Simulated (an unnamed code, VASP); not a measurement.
**Ir (fcc) in two plane-wave programs**

Aim: how closely do two programs agree when they are given the same cell, functional and k mesh? The cell is taken from a series of runs on this material, whose earlier steps may have relaxed, scaled, displaced or heated it; both programs get it as it stands.

Calculated with the unnamed code; plane waves, with VASP 6.6.1 beside it; HSE06.

### 1. Set-up

The structure is cubic, space group Fm-3m (No. 225). The conventional cell has a = 3.871 Å, b = 3.871 Å, c = 3.871 Å, α = 90.00°, β = 90.00°, γ = 90.00°. Nearest to Ir lie 12 Ir at 2.74 Å.

### 2. VASP: single point, HSE06

With cell and atoms fixed, the geometry can't cause a difference; cores, projectors, grids and the points listed under the comparison can.

Lines of VASP's logs that name or quote its potential files are left out.

The run reads the wave functions of an earlier VASP run, which isn't shown here.

Input file INCAR:

```
SYSTEM = Ir
PREC = Accurate
ENCUT = 400
EDIFF = 1E-06
NELM = 100
ISMEAR = -1
SIGMA = 0.05
LREAL = .FALSE.
ALGO = Normal
LHFCALC = .TRUE.
AEXX = 0.25
GGA = PE
HFSCREEN = 0.208
LASPH = .TRUE.
NBANDS = 10
PRECFOCK = Fast
LORBIT = 11
LWAVE = .FALSE.
LCHARG = .FALSE.
KPAR = 8
ISIF = 2
```

Input file POSCAR:

```
Ir
1.0
    0.0000000000      1.9352587737      1.9352587737
    1.9352587737      0.0000000000      1.9352587737
    1.9352587737      1.9352587737      0.0000000000
Ir
1
Direct
    0.0000000000      0.0000000000      0.0000000000
```

Input file KPOINTS:

```
Automatic mesh
0
Gamma
10 10 10
0 0 0
```

The projector-augmented-wave data sets are Ir (PBE family, release 64).

The run is started by

```bash
$ mpirun -np 8 vasp_std
```

Numbers of over 12 decimals in the logs are rounded to 6 here.

Log:

```text
[banner, memory and clock lines left out]
running    8 mpi-ranks, on    1 nodes
 distrk:  each k-point on    1 cores,    8 groups
 distr:  one band on    1 cores,    1 groups

 POSCAR found type information on POSCAR Ir
 POSCAR found :  1 types and       1 ions
|                                                                             |
|           W    W    AA    RRRRR   N    N  II  N    N   GGGG   !!!           |
|           W    W   A  A   R    R  NN   N  II  NN   N  G    G  !!!           |
|           W    W  A    A  R    R  N N  N  II  N N  N  G       !!!           |
|           W WW W  AAAAAA  RRRRR   N  N N  II  N  N N  G  GGG   !            |
|           WW  WW  A    A  R   R   N   NN  II  N   NN  G    G                |
|           W    W  A    A  R    R  N    N  II  N    N   GGGG   !!!           |
|                                                                             |
|     For optimal performance we recommend to set                             |
|       NCORE = 2 up to number-of-cores-per-socket                            |
|     NCORE specifies how many cores store one orbital (NPAR=cpu/NCORE).      |
|     This setting can greatly improve the performance of VASP for DFT.       |
|     The default, NCORE=1 might be grossly inefficient on modern             |
|     multi-core architectures or massively parallel machines. Do your        |
|     Unfortunately you need to use the default for GW and RPA                |
|     calculations (for HF NCORE is supported but not extensively tested      |
|     yet).                                                                   |
|                                                                             |

 LDA part: xc-table for (Slater+PW92), standard interpolation
 found WAVECAR, reading the header
 POSCAR, INCAR and KPOINTS ok, starting setup
 FFT: planning ... GRIDC
 FFT: planning ... GRID_SOFT
 FFT: planning ... GRID
 reading WAVECAR
 the WAVECAR file was read successfully
 initial charge from wavefunction
 entering main loop
       N       E                     dE             d eps       ncg     rms          rms(c)
DAV:   1    -0.101937888170E+02   -0.10194E+02   -0.17716E-01   976   0.288E+00    0.482E-01
DAV:   2    -0.102034605906E+02   -0.96718E-02   -0.15005E-02  1290   0.781E-01    0.348E-01
DAV:   3    -0.102042672356E+02   -0.80665E-03   -0.16224E-03  1330   0.262E-01    0.230E-01
DAV:   4    -0.102042085401E+02    0.58696E-04   -0.12336E-04  1146   0.818E-02    0.144E-01
DAV:   5    -0.102041644295E+02    0.44111E-04   -0.11284E-05  1010   0.266E-02    0.878E-02
DAV:   6    -0.102041486196E+02    0.15810E-04   -0.35511E-06  1016   0.144E-02    0.529E-02
DAV:   7    -0.102041431962E+02    0.54233E-05   -0.14904E-06   676   0.901E-03    0.317E-02
DAV:   8    -0.102041401987E+02    0.29975E-05   -0.60995E-07   490   0.565E-03    0.189E-02
DAV:   9    -0.102041391804E+02    0.10183E-05   -0.20756E-07   484   0.323E-03    0.113E-02
DAV:  10    -0.102041388879E+02    0.29252E-06   -0.68303E-08   482   0.186E-03
   1 F= -.10204139E+02 E0= -.10203132E+02  d E =-.201285E-02
```

From OUTCAR (step 2):

```text
ion  position               nearest neighbor table
   1  0.000  0.000  0.000-

  LATTYP: Found a face centered cubic cell.
 ALAT       =     3.8705175474

 Subroutine GETGRP returns: Found 48 space group operations
 (whereof 48 operations were pure point group operations)

The static configuration has the point symmetry O_h .

 Found     47 irreducible k-points:

   k-points           NKPTS =     47   k-points in BZ     NKDIM =   1000   number of bands    NBANDS=     10

   dimension x,y,z NGX =    18 NGY =   18 NGZ =   18
   dimension x,y,z NGXF=    36 NGYF=   36 NGZF=   36

   ENCUT  =  400.0 eV  29.40 Ry    5.42 a.u.   4.46  4.46  4.46*2*pi/ulx,y,z

   NELECT =       9.0000    total number of electrons

 k-points in reciprocal lattice and weights: Automatic mesh
   0.00000000  0.00000000  0.00000000       0.001
   0.10000000  0.00000000  0.00000000       0.008
   0.20000000  0.00000000  0.00000000       0.008
   0.30000000  0.00000000  0.00000000       0.008
   0.40000000  0.00000000  0.00000000       0.008
   0.50000000  0.00000000  0.00000000       0.004
   0.10000000  0.10000000  0.00000000       0.006
   0.20000000  0.10000000  0.00000000       0.024
   0.30000000  0.10000000  0.00000000       0.024
[...]
-0.30000000  0.40000000  0.20000000       0.024
  -0.30000000  0.50000000  0.20000000       0.012

  exchange ACFDT corr.  =         0.00000000  see jH, gK, PRB 81, 115126

 average (electrostatic) potential at core
       1 -44.3890

 E-fermi :   9.5890

 k-point     1 :       0.0000    0.0000    0.0000
  band No.  band energies     occupation
    ...
      2       5.2628      2.00000
      3       5.2628      2.00000
      4       5.2628      2.00000
      5       7.7550      2.00000
      6       7.7550      2.00000
      7      25.1067      0.00000
      8      30.8251      0.00000
      9      30.8251      0.00000
     10      30.8251      0.00000

 k-point     2 :       0.1000    0.0000    0.0000
  band No.  band energies     occupation
    ...
      2       5.0433      2.00000
      3       5.4679      2.00000
      4       5.4679      2.00000
      5       7.6679      2.00000
      6       7.6680      2.00000
      7      25.8511      0.00000
      8      28.8716      0.00000
      9      31.5444      0.00000
     10      31.5444      0.00000

 k-point     3 :       0.2000    0.0000    0.0000
  band No.  band energies     occupation
    ...
      2       4.7259      2.00000
      3       5.7236      2.00000
      4       5.7236      2.00000
      5       7.8362      2.00000
      6       7.8362      2.00000
      7      25.9479      0.00000
      8      27.3873      0.00000
      9      33.4741      0.00000
     10      33.4741      0.00000

  Total       -0.9701918     -0.9701918     -0.9701918     -0.0000000     -0.0000000      0.0000000
  in kB     -107.2311735   -107.2311735   -107.2311735     -0.0000000     -0.0000000      0.0000000
  external PRESSURE =    -107.2311735 kB  Pullay stress =       0.0000000 kB

  energy-cutoff  :      400.00
  volume of cell :       14.50
      direct lattice vectors                 reciprocal lattice vectors
     0.000000000  1.935258774  1.935258774    -0.258363381  0.258363381  0.258363381
     1.935258774  0.000000000  1.935258774     0.258363381 -0.258363381  0.258363381
     1.935258774  1.935258774  0.000000000     0.258363381  0.258363381 -0.258363381

 POSITION                                       TOTAL-FORCE (eV/Angst)
 -----------------------------------------------------------------------------------
      0.00000      0.00000      0.00000        -0.000000     -0.000000     -0.000000
 -----------------------------------------------------------------------------------
    total drift:                               -0.000005     -0.000010     -0.000010

  FREE ENERGIE OF THE ION-ELECTRON SYSTEM (eV)
  ---------------------------------------------------
  free  energy   TOTEN  =       -10.2041388879 eV

  energy  without entropy=      -10.2021260357  energy(sigma->0) =      -10.20313246

 total charge
# of ion       s       p       d       tot
------------------------------------------
    1        0.665   0.707   6.953   8.326

[... 3 further parts left out ...]
```

This run has no spin polarisation. Its electron count is odd, so without a moment it is a metal by construction. The k-mesh is coarse for a metal.

### 3. The unnamed code: single point, HSE06

The unnamed code runs on its default PAW (the set named soft_2) files.

The same cell, functional, mesh and smearing now go to the unnamed code.

Input file input.yaml:

```yaml
crystal:
  lattice:
    - [0.0, 1.9352587737, 1.9352587737]
    - [1.9352587737, 0.0, 1.9352587737]
    - [1.9352587737, 1.9352587737, 0.0]
  atoms:
    - { symbol: Ir, position: [0.0, 0.0, 0.0] }
basis:
  ecutwfc: 420
  xc_grid: 2
hamiltonian:
  xc: hse06
kpoints:
  mp_grid: { grid: [10, 10, 10] }
scf:
  occupations: { method: fermi_dirac, width: 0.05 }
  max_iter: 150
output:
  forces: true
  stress: true
checkpoint:
  write: "../hse06.run"
  compress: false
  write_wavefunctions: false
  write_every: 100000
```

The run is started by

```bash
$ dft run input.yaml --threads 4 --pin off --max-ram 9420MiB --backend cpu --events-out ev --progress --plain --runs-dir out
```

Log:

```text
Warning: output.stress: scf.convergence.dr2_threshold = 1e-7 eV (the SCF's general default) is looser than the 1e-10 eV advised for a printed stress (1e-10 eV for each atom of the cell: 1). What an SCF threshold leaves in a stress goes as its square root, and in the free energy as the threshold itself, and one threshold admits the most on a small cell: [figures from the program's tests cut] Set scf.convergence.dr2_threshold to 1e-10 eV or tighter. The threshold is an SCF's pass mark: one that does not reach it within its budget of iterations ends unconverged, or closes short of it on a stop that the run arms, and scf.convergence.dr2_threshold's page says what that costs each kind of run
Warning: output.stress: scf.exx.energy_threshold = 1e-6 eV is looser than the 1e-8 eV advised for a stress under a hybrid functional (1e-8 eV for each atom of the cell: 1). Every SCF of the exchange loop can meet its threshold on dr2 while the loop round them stops early: no threshold on dr2 bounds what that leaves in the stress. Set scf.exx.energy_threshold to 1e-8 eV or tighter. The threshold is the loop's pass mark: a loop that does not reach it within its budget of cycles ends unconverged, and scf.exx.energy_threshold's page has the law
Engine: dft, aarch64-unknown-linux-gnu
Pseudopotentials: kind: paw
Pseudopotential: Ir, paw, valence charge 17, recommended cutoff 420 eV (normal), Ir.paw
Functional definition: HSE06
  parameter a = 0.25
  parameter omega = 0.11/bohr
  exchange = pbe_x - a*pbe_x_sr(omega) + a*exact_x_sr(omega)
  correlation = pbe_c
Crystal: 1 atoms, lattice volume = 14.496 Å³
Basis set: ecut = 420 eV, 283 PW (Γ), exchange–correlation on 40×40×40 points (8 copies of the dense FFT grid, shifted against one another)
Bands: 13, of which v1, the nominal top of the filled ones, is band 9 counted from 1 (8 counted from 0)
Symmetry: 48 space group operations
Space group: Fm-3m (ITA 225), of the structure as read, at distance tolerance 2.4e-5 Å
k-points: 47 of 1000
Non-local potential: Ir, projectors of the file, l = 0: 3, l = 1: 2, l = 2: 2, l = 3: 1
PAW form: soft (Blöchl's): semilocal exchange-correlation on the pseudo side does not see the compensation charge
PAW frozen core: Ir, regenerated for the run's functional, and the local potential with it (the file was generated under x = pbe(κ = 0.804, μ = 0.219515), c = pbe(β = 0.066725))
PAW one-centre angular grid: Ir, 590 points (default); XC on 64 Gauss nodes
Initial density: superposition of atomic densities (neutral atoms: chi_scale 0, normalization atom), corrected by the library's trained network
Initial wavefunctions: pseudopotential atomic-orbital guess
Functional: x = pbe(κ = 0.804, μ = 0.219515), c = pbe(β = 0.066725), warm-up for x = pbe(κ = 0.804, μ = 0.219515) + 0.25 (exact − pbe) at short range (hse, ω = 0.207870 Å⁻¹), c = pbe(β = 0.066725); HSE06 as pw.x's `hse` composes it (authors' and Libxc's form: `xc: wpbeh`)
SCF iter   1: F=—  HF=-11935.317525 eV  |F-HF|=—  |Δ(HF+E_count)|=         —  Δρ=7.84e-3  dr2=4.59e-3  ethr=1.77e-3  ⟨swp⟩=6.5  Hψ=2514  notcnv=0
preconditioner: auto → none  [metal: Δε(μ)=0.016 eV  Ē_g=13.958 eV  σ=0.050 eV  W_gap=0.08  n_scr=0 (ndim 8)  ℏωp=29.3 eV  f_vac=0.000  D(μ)=1.12/eV (n_scr^D=14)]
iter 2 solved again at ethr=1.09e-6 eV; its pass at ethr=2.70e-5 eV (dr2=1.85e-4 eV) is discarded
SCF iter   2: F=—  HF=-11935.316818 eV  |F-HF|=—  |Δ(HF+E_count)|=   7.08e-4  Δρ=2.67e-3  dr2=1.84e-4  ethr=1.09e-6  ⟨swp⟩=2.0  Hψ=2466  notcnv=0
SCF iter   3: F=—  HF=-11935.317018 eV  |F-HF|=—  |Δ(HF+E_count)|=   2.00e-4  Δρ=1.35e-3  dr2=3.84e-5  ethr=1.08e-6  ⟨swp⟩=2.0  Hψ=1026  notcnv=0
SCF iter   4: F=—  HF=-11935.317089 eV  |F-HF|=—  |Δ(HF+E_count)|=   7.11e-5  Δρ=5.36e-4  dr2=6.21e-6  ethr=2.26e-7  ⟨swp⟩=2.0  Hψ=1032  notcnv=0
SCF iter   5: F=—  HF=-11935.317101 eV  |F-HF|=—  |Δ(HF+E_count)|=   1.18e-5  Δρ=1.05e-4  dr2=2.35e-7  ethr=3.65e-8  ⟨swp⟩=2.9  Hψ=1091  notcnv=0
SCF iter   6: F=—  HF=-11935.317101 eV  |F-HF|=—  |Δ(HF+E_count)|=   4.70e-7  Δρ=1.03e-5  dr2=2.21e-9  ethr=1.38e-9  ⟨swp⟩=3.0  Hψ=1145  notcnv=0
SCF iter   7: F=-11935.317101 eV  HF=-11935.317101 eV  |F-HF|=1.09e-11  |Δ(HF+E_count)|=   4.60e-9  Δρ=5.37e-7  dr2=7.73e-12  ethr=1.30e-11  ⟨swp⟩=3.0  Hψ=1255  notcnv=0
SCF 1 converged in 7 iterations: F = -11935.317101 eV  dr2 = 7.73e-12
  greatest PAW one-centre occupation: 1.000 electrons in one spin orbital (limit 2), on the Ir atom at site 0 (counted from 0), in its partial waves of l = 0
Initial density: handed on by an earlier stage of this run
Initial wavefunctions: those handed on with the density
Functional: x = pbe(κ = 0.804, μ = 0.219515) + 0.25 (exact − pbe) at short range (hse, ω = 0.207870 Å⁻¹), c = pbe(β = 0.066725); HSE06 as pw.x's `hse` composes it (authors' and Libxc's form: `xc: wpbeh`)
Exchange kernel: α = 0.2500, screened, ω = 0.2079 Å⁻¹, Wigner–Seitz truncation, v(0) = 1046.8981 eV·Å³, q-mesh 10×10×10, nearest image of the exchange supercell L = 27.37 Å, pair-density grid 12×12×12, without the augmentation charges, whose exchange is taken in its separable form by FFT convolution over the k-point mesh (sized by the pseudopotential files, 15×15×15 at the most), smooth part of the exact exchange by density-matrix convolution
Frozen-core exchange: fock
iter 1 solved again at ethr=2.65e-5 eV; its pass at ethr=1.00e-1 eV (dr2=4.51e-3 eV) is discarded
SCF iter   1: F=—  HF=-11936.932905 eV  |F-HF|=—  |Δ(HF+E_count)|=         —  Δρ=1.15e-2  dr2=4.97e-3  ethr=2.65e-5  ⟨swp⟩=3.8  Hψ=2626  notcnv=0
preconditioner: auto → none  [insulator: Δε(μ)=0.259 eV  Ē_g=15.450 eV  σ=0.050 eV  W_gap=0.65  n_scr=0 (ndim 8)  ℏωp=29.3 eV  f_vac=0.000  D(μ)=0.57/eV (n_scr^D=0)]
SCF iter   2: F=—  HF=-11936.931227 eV  |F-HF|=—  |Δ(HF+E_count)|=   1.68e-3  Δρ=4.91e-3  dr2=4.00e-3  ethr=2.65e-5  ⟨swp⟩=2.0  Hψ=1025  notcnv=0
SCF iter   3: F=—  HF=-11936.930975 eV  |F-HF|=—  |Δ(HF+E_count)|=   2.52e-4  Δρ=8.82e-4  dr2=3.21e-3  ethr=3.69e-6  ⟨swp⟩=2.0  Hψ=1025  notcnv=0
SCF iter   4: F=—  HF=-11936.939564 eV  |F-HF|=—  |Δ(HF+E_count)|=   8.59e-3  Δρ=2.72e-3  dr2=1.49e-3  ethr=2.26e-7  ⟨swp⟩=3.0  Hψ=1448  notcnv=0
SCF iter   5: F=—  HF=-11936.941999 eV  |F-HF|=—  |Δ(HF+E_count)|=   2.43e-3  Δρ=1.29e-3  dr2=1.83e-4  ethr=2.26e-7  ⟨swp⟩=3.0  Hψ=1444  notcnv=0
SCF iter   6: F=-11936.942167 eV  HF=-11936.942167 eV  |F-HF|=5.06e-7  |Δ(HF+E_count)|=   1.68e-4  Δρ=1.55e-4  dr2=1.69e-6  ethr=2.26e-7  ⟨swp⟩=3.0  Hψ=1368  notcnv=0
SCF 2 stopped early in 6 iterations: F = -11936.942167 eV  dr2 = 1.69e-6
hybrid outer 1: dexx = +1.666e-2 eV, tail = 4.02e-5 eV
Exchange kernel: α = 0.2500, screened, ω = 0.2079 Å⁻¹, Wigner–Seitz truncation, v(0) = 1046.8981 eV·Å³, q-mesh 10×10×10, nearest image of the exchange supercell L = 27.37 Å, pair-density grid 12×12×12, without the augmentation charges, whose exchange is taken in its separable form by FFT convolution over the k-point mesh (sized by the pseudopotential files, 15×15×15 at the most), smooth part of the exact exchange by density-matrix convolution
Frozen-core exchange: fock
SCF iter   1: F=—  HF=-11936.942078 eV  |F-HF|=—  |Δ(HF+E_count)|=         —  Δρ=1.14e-4  dr2=5.74e-7  ethr=1.18e-6  ⟨swp⟩=3.5  Hψ=1676  notcnv=0
preconditioner: auto → none  [insulator: Δε(μ)=0.258 eV  Ē_g=15.503 eV  σ=0.050 eV  W_gap=0.69  n_scr=0 (ndim 8)  ℏωp=29.3 eV  f_vac=0.000  D(μ)=0.25/eV (n_scr^D=0)]
SCF iter   2: F=—  HF=-11936.942078 eV  |F-HF|=—  |Δ(HF+E_count)|=   8.69e-8  Δρ=5.01e-5  dr2=6.51e-8  ethr=3.31e-9  ⟨swp⟩=3.0  Hψ=1235  notcnv=0
SCF iter   3: F=-11936.942078 eV  HF=-11936.942078 eV  |F-HF|=2.58e-10  |Δ(HF+E_count)|=   1.21e-8  Δρ=1.62e-5  dr2=7.52e-9  ethr=3.70e-10  ⟨swp⟩=2.6  Hψ=1110  notcnv=0  defer=5
SCF 3 converged in 3 iterations: F = -11936.942078 eV  dr2 = 7.52e-9
  Residual-converged pass: ⟨swp⟩=3.0  Hψ=1170  notcnv=0  max |occ|·‖R‖ = 2.4e-6 eV (tolerance 2.4e-6 eV)  dr2=7.54e-9  dr2_onsite=1.40e-10  max |Δocc| = 6.3e-12
hybrid outer 2: dexx = +4.233e-7 eV, tail = 4.96e-8 eV, Δε = 2.79e-3 eV (about 1.09e-4 eV left of the loop's levels)
hybrid SCF converged: 2 outer / 9 inner (+7 warm-up), last move |dexx| = 4.23e-7 eV, tail = 4.96e-8 eV
Stability not checked: this state was not tested for a lower state beside it, because the functional holds exact exchange (a hybrid, or Hartree-Fock), whose exchange loop this test does not read (fock_operator; see scf.lower_state_search)
Free energy (F): -11936.942079 eV
Frozen-core exchange: fock
Harris-Foulkes:  -11936.942079 eV  (|F-HF|=2.58e-10)
Internal energy: -11936.939938 eV  (E = F + TS)
E sigma→0 (E₀):  -11936.941008 eV
Entropy (-TS):   -0.002141 eV (-2.141 meV/atom)
Fermi energy:    24.692434 eV
--- Per-component energies (eV) ---
  E_band       = -132.438484
  E_kinetic    = 621.585033
  E_local      = -1088.601383  (includes V_loc(G=0)·N_el)
  E_nonlocal   = 73.577562
  E_hartree    = 415.407321
  E_xc         = -213.061708
  E_vxc        = -237.014929  (∫ρ·V_xc dr)
  E_exx        = -56.903613  (= α·E_x^exact, valence–valence)
  E_paw        = -9221.969819  (= ΣΔE_a)
  E_vpaw       = -218.993833  (= ΣTr[D̂ρ^β])
  E_aug_tail   = 0.000054  (compensation charges beyond the density's cutoff)
  E_ewald      = -2464.772737
  E_core_change = -2.200646  (= ΣΔE_core)
  E_smearing   = -0.002141  (= −TS)
  E_closure    = -0.000000  (closes the sum)
  Σ components = -11936.942079   (vs F -11936.942079, Δ=1.82e-12)
--- Forces (eV/Å), atoms counted from 1 ---
  atom   1  Ir     0.00000000     0.00000000     0.00000000
  max |Σ_I F_I| component: 1.48e-31 eV/Å
--- Stress (GPa, compression-positive) ---
      -13.108558       0.000000       0.000000
        0.000000     -13.108558       0.000000
        0.000000      -0.000000     -13.108558
  P = ⅓ Tr σ = -13.1086 GPa (-131.086 kbar)
--- Band table (eV; the first three rows and the last of 47) ---
  k-point 0: bands = [... 5 lower, 20.3136, 20.3136, 20.3136, 22.8420, 22.8420, 39.2997]
  k-point 1: bands = [... 5 lower, 20.0892, 20.5191, 20.5191, 22.7511, 22.7511, 40.0602]
  k-point 2: bands = [... 5 lower, 19.7681, 20.7769, 20.7769, 22.9128, 22.9128, 40.4639]
  k-point 46: bands = [... 5 lower, 18.3859, 20.4823, 22.7586, 26.5723, 33.1631, 33.8029]
  guard bands above this table: 2 of the run's 13 bands. The solve was not asked for them (output.publish_guard_bands: true or output.eigenvalues: true publishes all)
```

It took 55 s on 4 threads of Arm Neoverse V2, overloaded host; peak memory 1.3 GiB.

In the SCF lines HF is the Harris–Foulkes energy and dr2 the Hartree energy of the density residual, in eV; the loop may stop once dr2 is under the threshold and the program's other checks hold. Hψ counts applications of the Hamiltonian.

The run ends at a pressure of -13.11 GPa.

### 4. Side by side

Known differences besides the potentials themselves: exact exchange at q = 0 is treated differently, which shows on coarse meshes; VASP keeps PBE cores, the unnamed code makes them for the functional; the data sets hold 17 valence electrons in the unnamed code (on its default PAW (the set named soft_2) files) and 9 in VASP; the cutoff is 420 eV in the unnamed code and 400 eV in VASP; VASP takes a coarser grid for exact exchange (PRECFOCK = Fast). Total energies have different zeros and are not compared.

Compared:

| quantity | unnamed code | VASP | difference |
| --- | --- | --- | --- |
| pressure (GPa) | -13.11 | -10.72 | -2.39 |

### 5. Summary of results

| Quantity | Value |
| --- | --- |
| difference in pressure (single point, HSE06) | -2.4 GPa |

The difference in pressure is -2.4 GPa (single point, HSE06), beyond the 1 GPa picked in this series as the mark of a large difference. The data sets hold unlike numbers of valence electrons (17 in the unnamed code and 9 in VASP), so part of the differences may come from the potentials. What causes the difference of the single point, HSE06 pair stays open here. How closely two codes agree says nothing of how well the functional describes the real material.

[Lines on the potential files, build, host, timing and source positions are cut from VASP's logs without a mark.]

[Logs are printed without paths, hosts, clocks, repeated set-up lines and the standing remarks that a program may print on its own settings, such as how far it seeks lower states.]

[Hosts, paths, dates, database ids (printed as entryN), source tags and the programs' standing remarks are cut or masked in the printed files.]

[VASP runs that did not converge can be left out without a line of their own.]
